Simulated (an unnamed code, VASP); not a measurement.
# Cross-check of CuS2 between VASP and the unnamed code, part 2 of 2

One calculation is typed for both programs; each brings its own data sets. How far apart do they land? Of the first pair: The structure shown is the start of the unnamed-code relaxation below; VASP solves that cell, so the two are compared at the walk's first step.

VASP 6.6.1 and the unnamed code.

So far: Starting point; the unnamed code: relaxation, RPBE; VASP: single point, RPBE, start cell, pair 1.

## Step 3: VASP: single point, RPBE, start cell, pair 1 (continued)

Level of this step: RPBE, no spin polarisation; plane waves and PAW (Cu, S) (VASP).

Numbers of over 12 decimals in the logs are rounded to 6 here.

Parts of OUTCAR (step 3):

```text
ion  position               nearest neighbor table
   1  0.333  0.333  0.313-   3 2.46   2 2.46   2 2.46   3 2.46   3 2.46   2 2.46
   2  0.000  0.000  0.272-   1 2.46   1 2.46   1 2.46
   3  0.667  0.667  0.355-   1 2.46   1 2.46   1 2.46

  LATTYP: Found a hexagonal cell.
 ALAT       =     3.7276817322
 C/A-ratio  =     7.6524993412

 Subroutine GETGRP returns: Found 12 space group operations
 (whereof  6 operations were pure point group operations)

The static configuration has the point symmetry C_3v.
 The point group associated with its full space group is D_3d.

 Found      8 irreducible k-points:

   k-points           NKPTS =      8   k-points in BZ     NKDIM =      8   number of bands    NBANDS=     17

   dimension x,y,z NGX =    28 NGY =   28 NGZ =  216
   dimension x,y,z NGXF=    56 NGYF=   56 NGZF=  432

   ENCUT  =  520.0 eV  38.22 Ry    6.18 a.u.   6.93  6.93 53.04*2*pi/ulx,y,z

   NELECT =      23.0000    total number of electrons

 k-points in reciprocal lattice and weights: Automatic mesh
   0.00000000  0.00000000  0.00000000       0.020
   0.14285714 -0.00000000  0.00000000       0.122
   0.28571429  0.00000000  0.00000000       0.122
   0.42857143 -0.00000000  0.00000000       0.122
   0.28571429  0.14285714  0.00000000       0.122
   0.42857143  0.14285714  0.00000000       0.245
  -0.42857143  0.14285714  0.00000000       0.122
  -0.42857143  0.28571429  0.00000000       0.122

 dipolmoment           0.000000      0.000000      0.000000 electrons x Angstroem

 average (electrostatic) potential at core
       1 -76.2357       2 -95.8700       3 -95.8700

 E-fermi :  -4.2025

 k-point     1 :       0.0000    0.0000    0.0000
  band No.  band energies     occupation
    ...
      7      -7.3145      2.00000
      8      -6.3338      2.00000
      9      -4.7979      1.99999
     10      -4.7979      1.99999
     11      -4.7712      1.99998
     12      -3.8909      0.00392
     13      -3.8909      0.00392
     14       0.4308      0.00000
     15       1.1690      0.00000
     16       1.3365      0.00000
    ...

 k-point     2 :       0.1429   -0.0000    0.0000
  band No.  band energies     occupation
    ...
      8      -6.5365      2.00000
      9      -5.5220      2.00000
     10      -5.1457      2.00000
     11      -4.6192      1.99952
     12      -4.2865      1.68592
     13      -3.8219      0.00099
     14       1.0156      0.00000
     15       1.4135      0.00000
     16       1.6152      0.00000
     17       1.9866      0.00000

 k-point     3 :       0.2857    0.0000    0.0000
  band No.  band energies     occupation
    ...
      8      -6.9267      2.00000
      9      -6.3443      2.00000
     10      -5.8313      2.00000
     11      -5.0786      2.00000
     12      -4.2934      1.72068
     13      -3.7599      0.00029
     14       0.8488      0.00000
     15       1.9097      0.00000
     16       2.1678      0.00000
     17       2.8607      0.00000

  Total       -3.2634686     -3.2634680     -1.0877670      0.0000000      0.0000000      0.0000000
  in kB      -15.2313920    -15.2313890     -5.0768696      0.0000000      0.0000000      0.0000000
  external PRESSURE =     -11.8465502 kB  Pullay stress =       0.0000000 kB

  energy-cutoff  :      520.00
  volume of cell :      343.28
      direct lattice vectors                 reciprocal lattice vectors
     3.727682000  0.000000000  0.000000000     0.268263226 -0.154881861  0.000000000
     1.863841000  3.228267000  0.000000000     0.000000000  0.309763722  0.000000000
     0.000000000  0.000000000 28.526082000     0.000000000  0.000000000  0.035055638

 POSITION                                       TOTAL-FORCE (eV/Angst)
 -----------------------------------------------------------------------------------
      1.86384      1.07609      8.93334         0.000000      0.000000     -0.000000
      0.00000      0.00000      7.75182         0.000000      0.000000      0.453936
      3.72768      2.15218     10.11486        -0.000000     -0.000000     -0.453936
 -----------------------------------------------------------------------------------
    total drift:                               -0.000000     -0.000000      0.000041

  FREE ENERGIE OF THE ION-ELECTRON SYSTEM (eV)
  ---------------------------------------------------
  free  energy   TOTEN  =        -9.7407270662 eV

  energy  without entropy=       -9.6830938181  energy(sigma->0) =       -9.71191044

 vacuum level on the upper side and lower side of the slab         1.669         1.669

 total charge
# of ion       s       p       d       tot
------------------------------------------
    1        0.364   0.373   9.026   9.763
    2        1.384   2.197   0.000   3.581
    3        1.384   2.197   0.000   3.581
--------------------------------------------------
tot          3.132   4.767   9.026  16.924

[... 3 further parts left out ...]
```

This run has no spin polarisation, so a moment on Cu, if there is one, isn't seen. Its electron count is odd, so without a moment it is a metal by construction.

## Step 4: Comparison

Known differences besides the potentials themselves: the unnamed code cuts the interaction across the vacuum, VASP repeats the sheet with a dipole correction (LDIPOL); the data sets hold 31 valence electrons in the unnamed code (on its default PAW (the set named soft_2) files) and 23 in VASP; the cutoff is 420 eV in the unnamed code and 520 eV in VASP; the unnamed code makes its cores anew for this functional, VASP keeps those of its PBE data sets. Total energies have different zeros and are not compared.

Forces (eV/Å; atoms numbered as in POSCAR):

```tsv
atom	unnamed code x, y, z	VASP x, y, z
Cu1	0.000, 0.000, 0.000	0.000, 0.000, 0.000
S2	0.000, 0.000, 0.462	0.000, 0.000, 0.454
S3	0.000, 0.000, -0.462	0.000, 0.000, -0.454
```

The forces differ by 3.9 meV/Å r.m.s., which is 1.8 % of the r.m.s. force of 0.214 eV/Å (both taken over all components). Where the cell holds vacuum, a pressure given here is an average over it and none of the material.

## Step 5: unnamed code: relaxation, RPBE

This run makes the geometry at which the two programs are then compared.

The structure compared here is the end of the unnamed-code relaxation.

This is the run of step 2 again, met here at its other cell.

## Step 6: VASP: single point, RPBE, relaxed cell, pair 2

The same cell, functional, mesh and smearing now go to VASP, with its own data sets.

Contents of INCAR:

```
SYSTEM = CuS2
PREC = Accurate
ENCUT = 520
EDIFF = 1E-06
NELM = 120
ISMEAR = -1
SIGMA = 0.05
LREAL = .FALSE.
ALGO = Normal
GGA = RP
NBANDS = 17
LASPH = .TRUE.
LORBIT = 11
LWAVE = .FALSE.
LCHARG = .FALSE.
ISIF = 2
LDIPOL = .TRUE.
IDIPOL = 3
DIPOL = 0.5 0.5 0.313
LVHAR = .TRUE.
GGA_COMPAT = .FALSE.
NELMDL = -8
```

Contents of POSCAR:

```
CuS2
1.0
    3.4199821506      0.0000000026      0.0000000000
    1.7099910730      2.9617914242      0.0000000000
    0.0000000000      0.0000000000     28.5260822568
Cu S
1 2
Direct
    0.3333333333      0.3333333333      0.3131638484
    1.0000000000      1.0000000000      0.2683365612
    0.6666666666      0.6666666666      0.3579911357
```

Contents of KPOINTS:

```
Automatic mesh
0
Gamma
7 7 1
0 0 0
```

PAW data sets: Cu and S (PBE family, release 64).

Run with:

```console
mpirun -np 1 vasp_std
```

Output:

```text
[banner, memory and clock lines left out]
running    1 mpi-ranks, on    1 nodes
[...]
[... a notice as in an earlier step ...]

 LDA part: xc-table for (Slater+PW92), standard interpolation
 POSCAR, INCAR and KPOINTS ok, starting setup
[...]
entering main loop
       N       E                     dE             d eps       ncg     rms          rms(c)
DAV:   1     0.185110427190E+03    0.18511E+03   -0.73902E+03   272   0.976E+02
DAV:   2     0.148488807746E+02   -0.17026E+03   -0.15751E+03   322   0.231E+02
DAV:   3    -0.124811885950E+02   -0.27330E+02   -0.25902E+02   397   0.889E+01
DAV:   4    -0.139988225439E+02   -0.15176E+01   -0.14956E+01   359   0.308E+01
[...]
DAV:  24    -0.998567341465E+01   -0.86672E-05   -0.24803E-06   297   0.567E-02    0.758E-03
DAV:  25    -0.998568487005E+01   -0.11455E-04   -0.20736E-06   232   0.758E-03    0.649E-03
DAV:  26    -0.998568565281E+01   -0.78276E-06   -0.18531E-07   318   0.126E-02
   1 F= -.99856857E+01 E0= -.99697184E+01  d E =-.319345E-01
```

OUTCAR, selected parts (step 6):

```text
  Total        0.0578499      0.0578499      0.0578838     -0.0000000      0.0000000     -0.0000000
  in kB        0.3207694      0.3207694      0.3209575     -0.0000000      0.0000000     -0.0000000
  external PRESSURE =       0.3208321 kB  Pullay stress =       0.0000000 kB

 POSITION                                       TOTAL-FORCE (eV/Angst)
 -----------------------------------------------------------------------------------
      1.70999      0.98726      8.93334        -0.000000     -0.000000      0.000000
      0.00000      0.00000      7.65459         0.000000      0.000000     -0.015517
      3.41998      1.97453     10.21208        -0.000000      0.000000      0.015517
 -----------------------------------------------------------------------------------
    total drift:                                0.000000      0.000000     -0.000010

  FREE ENERGIE OF THE ION-ELECTRON SYSTEM (eV)
  ---------------------------------------------------
  free  energy   TOTEN  =        -9.9856856528 eV

  energy  without entropy=       -9.9537511110  energy(sigma->0) =       -9.96971838

[... 1 part as in an earlier step ...]

[... 2 further parts left out ...]
[key lines of the parts left out:]
E-fermi :  -3.8218
```

## Step 7: Side by side

What differs besides the data sets and the points named for the pairs above, as far as they apply: the data sets hold 31 valence electrons in the unnamed code (on its default PAW (the set named soft_2) files) and 23 in VASP. Total energies have different zeros and are not compared.

The largest component of a force difference here is 16 meV/Å. Where the cell holds vacuum, a pressure given here is an average over it and none of the material.

## Step 8: Results

```json
{
 "r.m.s. force difference (single point, RPBE, start cell, pair 1)": "1.8 % of the r.m.s. force",
 "r.m.s. force difference (single point, RPBE, relaxed cell, pair 2)": "7.5 meV/Å"
}
```

What this shows: The r.m.s. force difference is 7.5 meV/Å (single point, RPBE, relaxed cell, pair 2), within the 12 meV/Å picked in this series as the mark of a large difference. The data sets hold unlike numbers of valence electrons (31 in the unnamed code and 23 in VASP), so part of the differences may come from the potentials. How closely two codes agree says nothing of how well the functional describes the real material.

[Lines on the potential files, build, host, timing and source positions are cut from VASP's logs without a mark.]

[Logs are printed without paths, hosts, clocks, repeated set-up lines and the standing remarks that a program may print on its own settings, such as how far it seeks lower states.]

[Hosts, paths, dates, database ids (printed as entryN), source tags and the programs' standing remarks are cut or masked in the printed files.]

[VASP runs that did not converge can be left out without a line of their own.]
